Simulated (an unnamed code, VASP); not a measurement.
## HfS2 in two plane-wave programs

One calculation is typed for both programs; each brings its own data sets. How far apart do they land? The cell is taken from a series of runs on this material, whose earlier steps may have relaxed, scaled, displaced or heated it; both programs get it as it stands.

Calculated with the unnamed code; plane waves, with VASP 6.6.1 beside it; PBEsol.

**1. The starting structure**

Symmetry: P-3m1, No. 164, trigonal system. The conventional cell has a = 3.593 Å, b = 3.593 Å, c = 5.947 Å, α = 90.00°, β = 90.00°, γ = 120.00°. Nearest to Hf lie 6 S at 2.53 Å. Nearest to S lie 3 Hf at 2.53 Å. Farther neighbours and most contacts between anions are not listed.

Coordinates:

```cif
data_structure
_symmetry_space_group_name_H-M 'P-3m1'
_symmetry_Int_Tables_number 164
_cell_length_a 3.5932
_cell_length_b 3.5932
_cell_length_c 5.9468
_cell_angle_alpha 90.000
_cell_angle_beta 90.000
_cell_angle_gamma 120.000
_cell_volume 66.49
loop_
_atom_site_label
_atom_site_type_symbol
_atom_site_symmetry_multiplicity
_atom_site_Wyckoff_symbol
_atom_site_fract_x
_atom_site_fract_y
_atom_site_fract_z
_atom_site_occupancy
Hf1 Hf 1 a 0.00000 0.00000 0.00000 1
S1 S 2 d 0.66667 0.33333 0.75632 1
```

**2. VASP: zone-centre phonons, PBEsol**

Second derivatives magnify differences that forces hide, and they need a tight electronic threshold.

Lines of VASP's logs that name or quote its potential files are left out.

Input file INCAR:

```
SYSTEM = HfS2
PREC = Accurate
ENCUT = 500
EDIFF = 1E-08
NELM = 120
ISMEAR = 0
SIGMA = 0.01
LREAL = .FALSE.
ALGO = Normal
GGA = PS
NBANDS = 17
LASPH = .TRUE.
LORBIT = 11
LWAVE = .FALSE.
LCHARG = .FALSE.
ISIF = 2
IBRION = 8
GGA_COMPAT = .FALSE.
EFERMI = MIDGAP
KPAR = 2
```

Input file POSCAR:

```
HfS2
1.0
    3.5931522557      0.0000000000      0.0000000000
   -1.7965761278      3.1117611331      0.0000000000
    0.0000000000      0.0000000000      5.9468138358
Hf S
1 2
Direct
    0.0000000000      0.0000000000      0.0000000000
    0.6666666667      0.3333333333      0.7563176825
    0.3333333333      0.6666666667      0.2436823175
```

Input file KPOINTS:

```
Automatic mesh
0
Gamma
9 9 4
0 0 0
```

PAW data sets: Hf_pv and S (PBE family, release 64).

The run is started by

```sh
$ mpirun -np 2 vasp_std
```

Numbers of over 12 decimals in the logs are rounded to 6 here.

Log:

```text
[banner, memory and clock lines left out]
running    2 mpi-ranks, on    1 nodes
 distrk:  each k-point on    1 cores,    2 groups
 distr:  one band on    1 cores,    1 groups

 POSCAR found type information on POSCAR HfS
 POSCAR found :  2 types and       3 ions
|                                                                             |
|               ----> ADVICE to this user running VASP <----                  |
|                                                                             |
|     You enforced a specific xc type in the INCAR file but a different       |
|     [... a line on the potential file left out ...]
|     I HOPE YOU KNOW WHAT YOU ARE DOING!                                     |
|                                                                             |

 LDA part: xc-table for (Slater+PW92), standard interpolation
 POSCAR, INCAR and KPOINTS ok, starting setup
 FFT: planning ... GRIDC
 FFT: planning ... GRID_SOFT
 FFT: planning ... GRID
 WAVECAR not read
 entering main loop
       N       E                     dE             d eps       ncg     rms          rms(c)
DAV:   1     0.866694222128E+02    0.86669E+02   -0.10759E+04  1478   0.111E+03
DAV:   2    -0.207009819216E+02   -0.10737E+03   -0.10443E+03  1926   0.236E+02
DAV:   3    -0.256354538518E+02   -0.49345E+01   -0.49212E+01  1983   0.449E+01
DAV:   4    -0.256930273256E+02   -0.57573E-01   -0.57546E-01  2050   0.559E+00
DAV:   5    -0.256942252361E+02   -0.11979E-02   -0.11976E-02  2072   0.747E-01    0.521E+01
DAV:   6    -0.241851629685E+02    0.15091E+01   -0.41048E+00  1688   0.988E+00    0.378E+01
DAV:   7    -0.241283769895E+02    0.56786E-01   -0.16315E+00  1965   0.740E+00    0.318E+00
DAV:   8    -0.240677887201E+02    0.60588E-01   -0.26443E-01  1744   0.300E+00    0.193E+00
DAV:   9    -0.240647672506E+02    0.30215E-02   -0.29756E-02  1917   0.102E+00    0.691E-01
DAV:  10    -0.240648683478E+02   -0.10110E-03   -0.27850E-03  1796   0.287E-01    0.309E-01
DAV:  11    -0.240649166514E+02   -0.48304E-04   -0.19822E-04  1958   0.903E-02    0.272E-01
DAV:  12    -0.240648959155E+02    0.20736E-04   -0.70922E-05  1736   0.462E-02    0.243E-02
DAV:  13    -0.240648979313E+02   -0.20158E-05   -0.61295E-06  1996   0.152E-02    0.708E-03
DAV:  14    -0.240648980496E+02   -0.11825E-06   -0.31195E-07  1922   0.335E-03    0.422E-03
DAV:  15    -0.240648980754E+02   -0.25816E-07   -0.98599E-08  1971   0.184E-03    0.163E-03
DAV:  16    -0.240648980958E+02   -0.20433E-07   -0.15502E-08  1461   0.721E-04    0.942E-04
DAV:  17    -0.240648980902E+02    0.56614E-08   -0.84827E-10   968   0.197E-04
   1 F= -.24064898E+02 E0= -.24064898E+02  d E =0.000000E+00
 Linear response reoptimize wavefunctions to high precision
DAV:   1    -0.240648980868E+02    0.33272E-08   -0.38055E-10  1399   0.111E-04
DAV:   2    -0.240648980868E+02    0.10687E-10   -0.27330E-11   867   0.395E-05
 Linear response DOF=           4
 Linear response progress:
  Degree of freedom:   1/  4
       N       E                     dE             d eps       ncg     rms          rms(c)
RMM:   1    -0.222000815657E+00   -0.22200E+00    0.37560E+00  3632   0.119E+01
RMM:   2    -0.223551202168E+00   -0.15504E-02   -0.37086E-02  4979   0.127E+00    0.513E-01
RMM:   3    -0.222912332554E+00    0.63887E-03   -0.16222E-03  6528   0.202E-01    0.220E-01
RMM:   4    -0.222449234275E+00    0.46310E-03   -0.15559E-04  6773   0.732E-02    0.140E-01
RMM:   5    -0.222021764487E+00    0.42747E-03   -0.41367E-05  6702   0.427E-02    0.124E-02
RMM:   6    -0.221993254038E+00    0.28510E-04   -0.33679E-06  7055   0.101E-02    0.431E-03
RMM:   7    -0.222001262772E+00   -0.80087E-05   -0.15004E-06  6844   0.421E-03    0.446E-03
RMM:   8    -0.221997405557E+00    0.38572E-05    0.42240E-07  7145   0.156E-03    0.109E-03
RMM:   9    -0.221997229742E+00    0.17582E-06    0.14491E-07  7510   0.699E-04    0.750E-05
RMM:  10    -0.221997189506E+00    0.40235E-07    0.38983E-08  7604   0.398E-04    0.456E-05
RMM:  11    -0.221997216574E+00   -0.27068E-07    0.16143E-08  7646   0.311E-04    0.353E-05
RMM:  12    -0.221997163463E+00    0.53111E-07   -0.14713E-09  7685   0.268E-04    0.936E-06
RMM:  13    -0.221997139304E+00    0.24159E-07   -0.35622E-08  7825   0.250E-04    0.412E-06
RMM:  14    -0.221997131315E+00    0.79892E-08   -0.64555E-08  7437   0.241E-04    0.281E-06
 first order change of Fermi-energy   0.74779E-04
 force on displaced ion       1 direction 1 :  -3.864   0.000   0.000
 Linear response progress:
  Degree of freedom:   2/  4
       N       E                     dE             d eps       ncg     rms          rms(c)
RMM:   1    -0.252576549767E+00   -0.25258E+00    0.37524E+00  1676   0.119E+01
RMM:   2    -0.255608873765E+00   -0.30323E-02   -0.38713E-02  2284   0.129E+00    0.473E-01
RMM:   3    -0.254480624516E+00    0.11282E-02   -0.20478E-03  2823   0.232E-01    0.228E-01
RMM:   4    -0.253868708405E+00    0.61192E-03   -0.23231E-04  3032   0.803E-02    0.154E-01
RMM:   5    -0.253351504173E+00    0.51720E-03   -0.15309E-04  3026   0.662E-02    0.189E-02
RMM:   6    -0.253355589004E+00   -0.40848E-05   -0.24837E-05  3114   0.166E-02    0.114E-02
RMM:   7    -0.253400873550E+00   -0.45285E-04   -0.14251E-06  2964   0.999E-03    0.616E-03
RMM:   8    -0.253389284432E+00    0.11589E-04   -0.27183E-06  3010   0.422E-03    0.373E-03
RMM:   9    -0.253389992873E+00   -0.70844E-06    0.76890E-06  3385   0.152E-03    0.155E-03
RMM:  10    -0.253391764851E+00   -0.17720E-05    0.15136E-06  3001   0.967E-04    0.166E-04
RMM:  11    -0.253391498584E+00    0.26627E-06    0.41643E-06  3255   0.518E-04    0.308E-04
RMM:  12    -0.253391370053E+00    0.12853E-06    0.11049E-06  3455   0.373E-04    0.679E-05
RMM:  13    -0.253391317956E+00    0.52097E-07   -0.32703E-08  3438   0.320E-04    0.294E-05
RMM:  14    -0.253391282582E+00    0.35373E-07    0.10519E-07  3596   0.298E-04    0.101E-05
RMM:  15    -0.253391281843E+00    0.73900E-09   -0.31024E-07  3498   0.289E-04    0.624E-06
RMM:  16    -0.253391277228E+00    0.46154E-08   -0.50547E-07  3540   0.284E-04    0.317E-06
RMM:  17    -0.253391283961E+00   -0.67335E-08   -0.72441E-08  3273   0.281E-04    0.229E-06
 first order change of Fermi-energy   0.56753E-04
 force on displaced ion       1 direction 3 :   0.000  -0.000 -16.222
 Linear response progress:
  Degree of freedom:   3/  4
       N       E                     dE             d eps       ncg     rms          rms(c)
RMM:   1    -0.102903433826E+00   -0.10290E+00    0.24203E-02 13706   0.193E+00
RMM:   2    -0.103726075065E+00   -0.82264E-03   -0.26145E-03  9253   0.321E-01    0.482E-01
RMM:   3    -0.104113477220E+00   -0.38740E-03   -0.38251E-04  9572   0.102E-01    0.283E-01
RMM:   4    -0.104775689350E+00   -0.66221E-03   -0.31733E-04  9454   0.889E-02    0.260E-02
RMM:   5    -0.104600966001E+00    0.17472E-03   -0.21640E-05  9855   0.239E-02    0.134E-02
RMM:   6    -0.104588357272E+00    0.12609E-04   -0.15304E-06 10424   0.621E-03    0.654E-03
RMM:   7    -0.104616972014E+00   -0.28615E-04   -0.70241E-07  9702   0.354E-03    0.175E-03
RMM:   8    -0.104604606080E+00    0.12366E-04   -0.22142E-07  9410   0.159E-03    0.697E-04
RMM:   9    -0.104606676220E+00   -0.20701E-05   -0.13998E-07 10569   0.589E-04    0.123E-04
RMM:  10    -0.104606603396E+00    0.72824E-07   -0.12929E-07 11188   0.339E-04    0.370E-05
RMM:  11    -0.104606624187E+00   -0.20791E-07   -0.39185E-07 11628   0.294E-04    0.163E-05
RMM:  12    -0.104606580374E+00    0.43813E-07   -0.39439E-07 11732   0.274E-04    0.761E-06
RMM:  13    -0.104606640580E+00   -0.60206E-07   -0.47572E-07 11859   0.269E-04    0.259E-06
RMM:  14    -0.104606635755E+00    0.48251E-08   -0.39146E-07 11988   0.267E-04    0.128E-06
RMM:  15    -0.104606635480E+00    0.27448E-09   -0.42552E-07 10394   0.267E-04    0.448E-07
RMM:  16    -0.104606635606E+00   -0.12568E-09   -0.41901E-07 10091   0.266E-04    0.256E-07
RMM:  17    -0.104606635767E+00   -0.16086E-09   -0.43110E-07 10078   0.266E-04    0.168E-07
RMM:  18    -0.104606635690E+00    0.76741E-10   -0.42258E-07 10132   0.266E-04    0.100E-07
RMM:  19    -0.104606635680E+00    0.10622E-10   -0.42839E-07 10156   0.266E-04    0.834E-08
 first order change of Fermi-energy  -0.92679E-01
 force on displaced ion       2 direction 1 :  -4.859  -0.000  -0.001
 Linear response progress:
  Degree of freedom:   4/  4
       N       E                     dE             d eps       ncg     rms          rms(c)
RMM:   1    -0.125665492674E+00   -0.12567E+00    0.27016E-02  3537   0.190E+00
RMM:   2    -0.124908146427E+00    0.75735E-03   -0.27169E-03  2398   0.324E-01    0.599E-01
RMM:   3    -0.125071257587E+00   -0.16311E-03   -0.63602E-04  2483   0.100E-01    0.322E-01
RMM:   4    -0.125321504257E+00   -0.25025E-03   -0.16999E-04  2606   0.484E-02    0.722E-02
RMM:   5    -0.125322596129E+00   -0.10919E-05   -0.69105E-06  2611   0.158E-02    0.130E-02
RMM:   6    -0.125296447181E+00    0.26149E-04   -0.28472E-06  2545   0.513E-03    0.691E-03
RMM:   7    -0.125292335097E+00    0.41121E-05   -0.17012E-06  2672   0.240E-03    0.152E-03
RMM:   8    -0.125299984913E+00   -0.76498E-05   -0.22703E-07  2583   0.111E-03    0.488E-04
RMM:   9    -0.125299985547E+00   -0.63327E-09    0.61163E-08  2839   0.515E-04    0.282E-04
 first order change of Fermi-energy   0.48905E-01
 force on displaced ion       2 direction 3 :   0.000   0.000 -10.231
 Linear response finished
```

OUTCAR, selected parts (step 2):

```text
ion  position               nearest neighbor table
   1  0.000  0.000  0.000-   2 2.53   3 2.53   3 2.53   2 2.53   2 2.53   3 2.53
   2  0.667  0.333  0.756-   1 2.53   1 2.53   1 2.53
   3  0.333  0.667  0.244-   1 2.53   1 2.53   1 2.53

  LATTYP: Found a hexagonal cell.
 ALAT       =     3.5931522557
 C/A-ratio  =     1.6550408701

 Subroutine GETGRP returns: Found 12 space group operations
 (whereof 12 operations were pure point group operations)

The static configuration has the point symmetry D_3d.

 Found     43 irreducible k-points:

   k-points           NKPTS =     43   k-points in BZ     NKDIM =     43   number of bands    NBANDS=     17

   dimension x,y,z NGX =    28 NGY =   28 NGZ =   48
   dimension x,y,z NGXF=    56 NGYF=   56 NGZF=   96

   ENCUT  =  500.0 eV  36.75 Ry    6.06 a.u.   6.55  6.55 10.84*2*pi/ulx,y,z

   NELECT =      22.0000    total number of electrons

 k-points in reciprocal lattice and weights: Automatic mesh
   0.00000000  0.00000000  0.00000000       0.003
   0.11111111 -0.00000000  0.00000000       0.019
   0.22222222 -0.00000000  0.00000000       0.019
   0.33333333 -0.00000000  0.00000000       0.019
   0.44444444 -0.00000000  0.00000000       0.019
   0.11111111  0.11111111  0.00000000       0.019
   0.22222222  0.11111111  0.00000000       0.037
   0.33333333  0.11111111  0.00000000       0.037
   0.44444444  0.11111111  0.00000000       0.019
[...]
0.33333333  0.22222222  0.50000000       0.037
   0.33333333  0.33333333  0.50000000       0.006

 average (electrostatic) potential at core
       1 -38.8123       2 -87.2678       3 -87.2678

  Total       -0.2066683     -0.2066683     -0.1715385     -0.0000000     -0.0000000     -0.0000000
  in kB       -4.9798718     -4.9798718     -4.1333868     -0.0000000     -0.0000000     -0.0000000
  external PRESSURE =      -4.6977101 kB  Pullay stress =       0.0000000 kB

  energy-cutoff  :      500.00
  volume of cell :       66.49
      direct lattice vectors                 reciprocal lattice vectors
     3.593152256  0.000000000  0.000000000     0.278307160  0.160680714  0.000000000
    -1.796576128  3.111761133  0.000000000     0.000000000  0.321361428  0.000000000
     0.000000000  0.000000000  5.946813836     0.000000000  0.000000000  0.168157273

 POSITION                                       TOTAL-FORCE (eV/Angst)
 -----------------------------------------------------------------------------------
      0.00000      0.00000      0.00000        -0.000000      0.000000      0.000000
      1.79658      1.03725      4.49768         0.000000      0.000000      0.053712
     -0.00000      2.07451      1.44913        -0.000000     -0.000000     -0.053712
 -----------------------------------------------------------------------------------
    total drift:                               -0.000000      0.000000      0.000000

 Eigenvectors and eigenvalues of the dynamical matrix
 ----------------------------------------------------

   1 f  =    9.704379 THz    60.974409 2PiTHz  323.703226 cm-1    40.134067 meV
             X         Y         Z           dx          dy          dz
      0.000000  0.000000  0.000000    -0.000000   -0.000000   -0.000000
      1.796576  1.037254  4.497680    -0.000000    0.000000   -0.707107
     -0.000000  2.074507  1.449133     0.000000    0.000000    0.707107

   2 f  =    9.165082 THz    57.585906 2PiTHz  305.714216 cm-1    37.903715 meV
             X         Y         Z           dx          dy          dz
      0.000000  0.000000  0.000000    -0.000000   -0.000000    0.514232
      1.796576  1.037254  4.497680    -0.000000    0.000000   -0.606451
     -0.000000  2.074507  1.449133     0.000000    0.000000   -0.606451

   3 f  =    7.703396 THz    48.401864 2PiTHz  256.957631 cm-1    31.858672 meV
             X         Y         Z           dx          dy          dz
      0.000000  0.000000  0.000000     0.000000    0.000000    0.000000
      1.796576  1.037254  4.497680     0.507736    0.492143   -0.000000
     -0.000000  2.074507  1.449133    -0.507736   -0.492143   -0.000000

   4 f  =    7.703396 THz    48.401864 2PiTHz  256.957631 cm-1    31.858672 meV
             X         Y         Z           dx          dy          dz
      0.000000  0.000000  0.000000    -0.000000   -0.000000    0.000000
      1.796576  1.037254  4.497680     0.492143   -0.507736   -0.000000
     -0.000000  2.074507  1.449133    -0.492143    0.507736   -0.000000

   5 f  =    4.473634 THz    28.108671 2PiTHz  149.224367 cm-1    18.501455 meV
             X         Y         Z           dx          dy          dz
      0.000000  0.000000  0.000000    -0.369171   -0.357839   -0.000000
      1.796576  1.037254  4.497680     0.435486    0.422118    0.000000
     -0.000000  2.074507  1.449133     0.435486    0.422118    0.000000

   6 f  =    4.473634 THz    28.108671 2PiTHz  149.224367 cm-1    18.501455 meV
             X         Y         Z           dx          dy          dz
      0.000000  0.000000  0.000000     0.357839   -0.369171    0.000000
      1.796576  1.037254  4.497680    -0.422118    0.435486    0.000000
     -0.000000  2.074507  1.449133    -0.422118    0.435486   -0.000000

   7 f/i=    0.000036 THz     0.000228 2PiTHz    0.001213 cm-1     0.000150 meV
             X         Y         Z           dx          dy          dz
      0.000000  0.000000  0.000000    -0.263843    0.816119    0.000000
      1.796576  1.037254  4.497680    -0.111833    0.345921    0.000000
     -0.000000  2.074507  1.449133    -0.111833    0.345921    0.000000

   8 f/i=    0.000036 THz     0.000228 2PiTHz    0.001213 cm-1     0.000150 meV
             X         Y         Z           dx          dy          dz
      0.000000  0.000000  0.000000     0.816119    0.263843    0.000000
      1.796576  1.037254  4.497680     0.345921    0.111833    0.000000
     -0.000000  2.074507  1.449133     0.345921    0.111833    0.000000

   9 f/i=    0.001095 THz     0.006883 2PiTHz    0.036541 cm-1     0.004530 meV
             X         Y         Z           dx          dy          dz
      0.000000  0.000000  0.000000    -0.000000   -0.000000    0.857651
      1.796576  1.037254  4.497680    -0.000000   -0.000000    0.363617
     -0.000000  2.074507  1.449133    -0.000000   -0.000000    0.363617

 ELASTIC MODULI CONTR FROM IONIC RELAXATION (kBar)
 Direction    XX          YY          ZZ          XY          YZ          ZX
 --------------------------------------------------------------------------------
 XX        -489.3986   -315.6679   -681.1796     -0.0000    263.3268      0.0000
 YY        -315.6679   -489.3986   -681.1796     -0.0000   -263.3268     -0.0000
 ZZ        -681.1796   -681.1796  -1152.7137     -0.0000     -0.0000      0.0000
 XY          -0.0000     -0.0000     -0.0000    -86.8654     -0.0000    242.5590
 YZ         263.3268   -263.3268     -0.0000     -0.0000   -798.2586     -0.0000
 ZX           0.0000     -0.0000      0.0000    242.5590     -0.0000   -677.3110
 --------------------------------------------------------------------------------
```

Harder data sets than Hf_pv exist (the GW ones), and pressures, volumes and forces can shift noticeably with them.

(Part 1 of 2 ends here.)

[Lines on the potential files, build, host, timing and source positions are cut from VASP's logs without a mark.]

[Logs are printed without paths, hosts, clocks, repeated set-up lines and the standing remarks that a program may print on its own settings, such as how far it seeks lower states.]

[Hosts, paths, dates, database ids (printed as entryN), source tags and the programs' standing remarks are cut or masked in the printed files.]

[VASP runs that did not converge can be left out without a line of their own.]
